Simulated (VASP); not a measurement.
# GaNi (Pm-3m) in VASP: single point with r2SCAN

Aim: the single point of GaNi with r2SCAN.

Program: VASP 6.6.1. These are calculated values, not measurements. Logs are shortened: lines on timing, memory, paths and dates and some standing lists are left out, and cuts for length are marked.

### 1 The cell of the first run

It takes space group Pm-3m (No. 221, cubic). The conventional cell has a = 2.979 Å, b = 2.979 Å, c = 2.979 Å, α = 90.00°, β = 90.00°, γ = 90.00°. Within 3.4 Å of Ga (site symmetry m-3m) lie 8 Ni at 2.58 Å and 6 Ga at 2.98 Å. Within 3.4 Å of Ni (site symmetry m-3m) lie 8 Ga at 2.58 Å and 6 Ni at 2.98 Å.

### 2 Single point, r2SCAN, collinear spin, ferromagnetic start (13.22 Å³/atom)

POSCAR reads:

```
GaNi
1.0
    2.9791604132      0.0000000000      0.0000000000
    0.0000000000      2.9791604132      0.0000000000
    0.0000000000      0.0000000000      2.9791604132
Ga Ni
1 1
Direct
    0.0000000000      0.0000000000      0.0000000000
    0.5000000000      0.5000000000      0.5000000000
```

INCAR.step1 reads:

```
PREC     = Accurate       # precision mode
ENCUT    = 520            # plane-wave cutoff, eV
ISMEAR   = -1             # smearing method
SIGMA    = 0.05           # smearing width, eV
LREAL    = F              # projectors in reciprocal space
LASPH    = T              # aspherical terms in the spheres
NELM     = 150            # most SCF steps
ISPIN    = 2              # spin polarisation
MAGMOM   = 0 1.5          # initial moments
LMAXMIX  = 4              # l up to which the mixer works
NBANDS   = 22             # bands
GGA      = PE             # functional
ALGO     = Normal         # electronic algorithm
EDIFF    = 1E-4           # SCF threshold, eV
LWAVE    = T              # write WAVECAR
LCHARG   = F              # write CHGCAR
```

INCAR.step2 reads:

```
PREC     = Accurate       # precision mode
ENCUT    = 520            # plane-wave cutoff, eV
EDIFF    = 1E-7           # SCF threshold, eV
ISMEAR   = -1             # smearing method
SIGMA    = 0.05           # smearing width, eV
LREAL    = F              # projectors in reciprocal space
LASPH    = T              # aspherical terms in the spheres
NELM     = 150            # most SCF steps
ALGO     = Normal         # electronic algorithm
ISIF     = 2              # what is computed and relaxed
LWAVE    = F              # write WAVECAR
LCHARG   = T              # write CHGCAR
ISPIN    = 2              # spin polarisation
MAGMOM   = 0 1.5          # initial moments
LORBIT   = 11             # projections on sites
LMAXMIX  = 4              # l up to which the mixer works
METAGGA  = R2SCAN         # meta-GGA
LMIXTAU  = T            
LELF     = T              # ELF
LVHAR    = T            
NBANDS   = 22             # bands
ISTART   = 1
```

KPOINTS reads:

```
regular mesh
0
Gamma
  11 11 11
```

Potentials or basis: VASP PAW PBE potentials, release 64 (Ga_d, Ni).

The run is started by

```bash
$ cat potpaw_PBE.64/Ga_d/POTCAR potpaw_PBE.64/Ni/POTCAR > POTCAR
$ cp INCAR.step1 INCAR
$ mpirun -np 1 vasp_std > vasp.out
$ cp INCAR.step2 INCAR
$ mpirun -np 1 vasp_std > vasp.out
```

OUTCAR:

```text
PREC = Accurate
   ENCUT = 520
   EDIFF = 1E-7
   ISMEAR = -1
   LREAL = F
   LASPH = T
   NELM = 150
   ISIF = 2
   ISPIN = 2
   LORBIT = 11
   METAGGA = R2SCAN
   ISTART = 1

 ion  position               nearest neighbor table
   1  0.000  0.000  0.000-   2 2.58   2 2.58   2 2.58   2 2.58   2 2.58   2 2.58   2 2.58   2 2.58

   2  0.500  0.500  0.500-   1 2.58   1 2.58   1 2.58   1 2.58   1 2.58   1 2.58   1 2.58   1 2.58

  LATTYP: Found a simple cubic cell.
 ALAT       =     2.9791604132

  Lattice vectors:

 A1 = (   2.9791604132,   0.0000000000,   0.0000000000)
 A2 = (   0.0000000000,   2.9791604132,   0.0000000000)
 A3 = (   0.0000000000,   0.0000000000,   2.9791604132)

Analysis of symmetry for initial positions (statically):
=====================================================================
 Subroutine PRICEL returns:
 Original cell was already a primitive cell.

 Routine SETGRP: Setting up the symmetry group for a
 simple cubic supercell.

 Subroutine GETGRP returns: Found 48 space group operations
 (whereof 48 operations were pure point group operations)
 out of a pool of 48 trial point group operations.

The static configuration has the point symmetry O_h .

Analysis of symmetry for dynamics (positions and initial velocities):
=====================================================================
 Subroutine PRICEL returns:
 Original cell was already a primitive cell.

 Routine SETGRP: Setting up the symmetry group for a
 simple cubic supercell.

 Subroutine GETGRP returns: Found 48 space group operations
 (whereof 48 operations were pure point group operations)
 out of a pool of 48 trial point group operations.

The dynamic configuration has the point symmetry O_h .

Analysis of structural, dynamic, and magnetic symmetry:
=====================================================================
 Subroutine PRICEL returns:
 Original cell was already a primitive cell.

 Routine SETGRP: Setting up the symmetry group for a
 simple cubic supercell.

 Subroutine GETGRP returns: Found 48 space group operations
 (whereof 48 operations were pure point group operations)
 out of a pool of 48 trial point group operations.

The overall configuration has the point symmetry O_h .

 Subroutine INISYM returns: Found 48 space group operations
 (whereof 48 operations are pure point group operations),
 and found     1 'primitive' translations

[... 115 lines left out ...]
  volume/ion in A,a.u.               =      13.22        89.22
  Fermi-wavevector in a.u.,A,eV,Ry     =   1.562753  2.953174 33.228088  2.442196
  Thomas-Fermi vector in A             =   2.665625
   LORBIT       =     11    0 simple, 1 ext, 2 COOP (PROOUT), +10 PAW based schemes
   METAGGA = R2SCAN    functional components
   LHFCALC =     F    Hartree Fock is set to
   AEXX    =    0.0000 exact exchange contribution
   IVDW    =     0    specifies the selected vdW correction
   LEPSILON=     F    determine dielectric tensor
   LRPA    =     F    only Hartree local field effects (RPA)
 spin polarized calculation
  energy-cutoff  :      520.00
  volume of cell :       26.44
 maximum number of plane-waves:       739
 NGX is ok and might be reduce to    24
   NGX = 11   NGY = 11   NGZ = 11

 number of electron      22.9999980 magnetization       0.0000002

 number of electron      22.9999980 magnetization      -0.0000015

 Free energy of the ion-electron system (eV)
  ---------------------------------------------------
  ext. energy  EPLUGINS =         0.00000000
  ---------------------------------------------------
  free energy    TOTEN  =       -24.02236772 eV

  energy without entropy =      -24.01660829  energy(sigma->0) =      -24.01948801

 E-fermi :   8.0670     XC(G=0): -13.8051

 val. band max:        8.0232729193   @ k =   0.3636   0.2727   0.0909
 cond. band min:       8.0993417682   @ k =   0.3636   0.1818   0.1818
 fundamental gap:      0.0760688489
 Fermi energy:         8.0669746208

 spin component 1

 k-point     1 :       0.0000    0.0000    0.0000
  band No.  band energies     occupation
      1      -7.5612      1.00000
      2      -7.5612      1.00000
      3      -7.2889      1.00000
      4      -7.2889      1.00000
      5      -7.2889      1.00000
      6      -3.8340      1.00000
[... 589 lines left out ...]
     21      28.3442      0.00000
     22      30.2817      0.00000

 [... further k-points ...]

 spin component 2

 k-point     1 :       0.0000    0.0000    0.0000
  band No.  band energies     occupation
      1      -7.5612      1.00000
      2      -7.5612      1.00000
      3      -7.2889      1.00000
      4      -7.2889      1.00000
      5      -7.2889      1.00000
      6      -3.8340      1.00000
[... 589 lines left out ...]
     21      28.3442      0.00000
     22      30.2817      0.00000

 [... further k-points ...]

------------------------ aborting loop because EDIFF is reached ----------------------------------------

  FORCE on cell =-STRESS in cart. coord.  units (eV):
  Direction    XX          YY          ZZ          XY          YZ          ZX
  --------------------------------------------------------------------------------------
  -------------------------------------------------------------------------------------
  Total       -2.3318660     -2.3318660     -2.3318660     -0.0000000     -0.0000000      0.0000000
  in kB     -141.2968607   -141.2968607   -141.2968607     -0.0000000     -0.0000000      0.0000000
  external PRESSURE =    -141.2968607 kB  Pullay stress =       0.0000000 kB

 VOLUME and BASIS-vectors are now :
 -----------------------------------------------------------------------------
  energy-cutoff  :      520.00
  volume of cell :       26.44
      direct lattice vectors                 reciprocal lattice vectors
     2.979160413  0.000000000  0.000000000     0.335665040  0.000000000  0.000000000
     0.000000000  2.979160413  0.000000000     0.000000000  0.335665040  0.000000000
     0.000000000  0.000000000  2.979160413     0.000000000  0.000000000  0.335665040

 POSITION                                       TOTAL-FORCE (eV/Angst)
 -----------------------------------------------------------------------------------
      0.00000      0.00000      0.00000         0.000000      0.000000      0.000000
      1.48958      1.48958      1.48958         0.000000      0.000000      0.000000
 -----------------------------------------------------------------------------------
    total drift:                                0.000000      0.000000     -0.000000

  FREE ENERGIE OF THE ION-ELECTRON SYSTEM (eV)
  ---------------------------------------------------
  free  energy   TOTEN  =       -24.0223677223 eV

  energy  without entropy=      -24.0166082882  energy(sigma->0) =      -24.01948801

 total charge

# of ion       s       p       d       tot
------------------------------------------
    1        0.807   0.778  10.012  11.598
    2        0.406   0.414   8.474   9.294
--------------------------------------------------
tot          1.213   1.193  18.486  20.892

 magnetization (x)

# of ion       s       p       d       tot
------------------------------------------
    1       -0.000   0.000   0.000   0.000
    2       -0.000   0.000  -0.000  -0.000
--------------------------------------------------
tot         -0.000   0.000  -0.000  -0.000
```

Wall time 2.3 min (1 thread of Intel Xeon Platinum 8259CL at 2.50GHz (Skylake/Cascade Lake), shared host); peak memory 0.19 GiB.

Results:

```yaml
Free_energy: -24.0224 eV
Pressure: -14.1 GPa
Net_moment: 0.00 μB per cell
Valence_electrons_inside_the_program's_atomic_spheres: Ga 11.60; Ni 9.29
```

Caveat: the cell stands under tension; the moments typed at the start vanished in this run; the PAW data sets were made with another functional, which shifts forces and pressure a little.
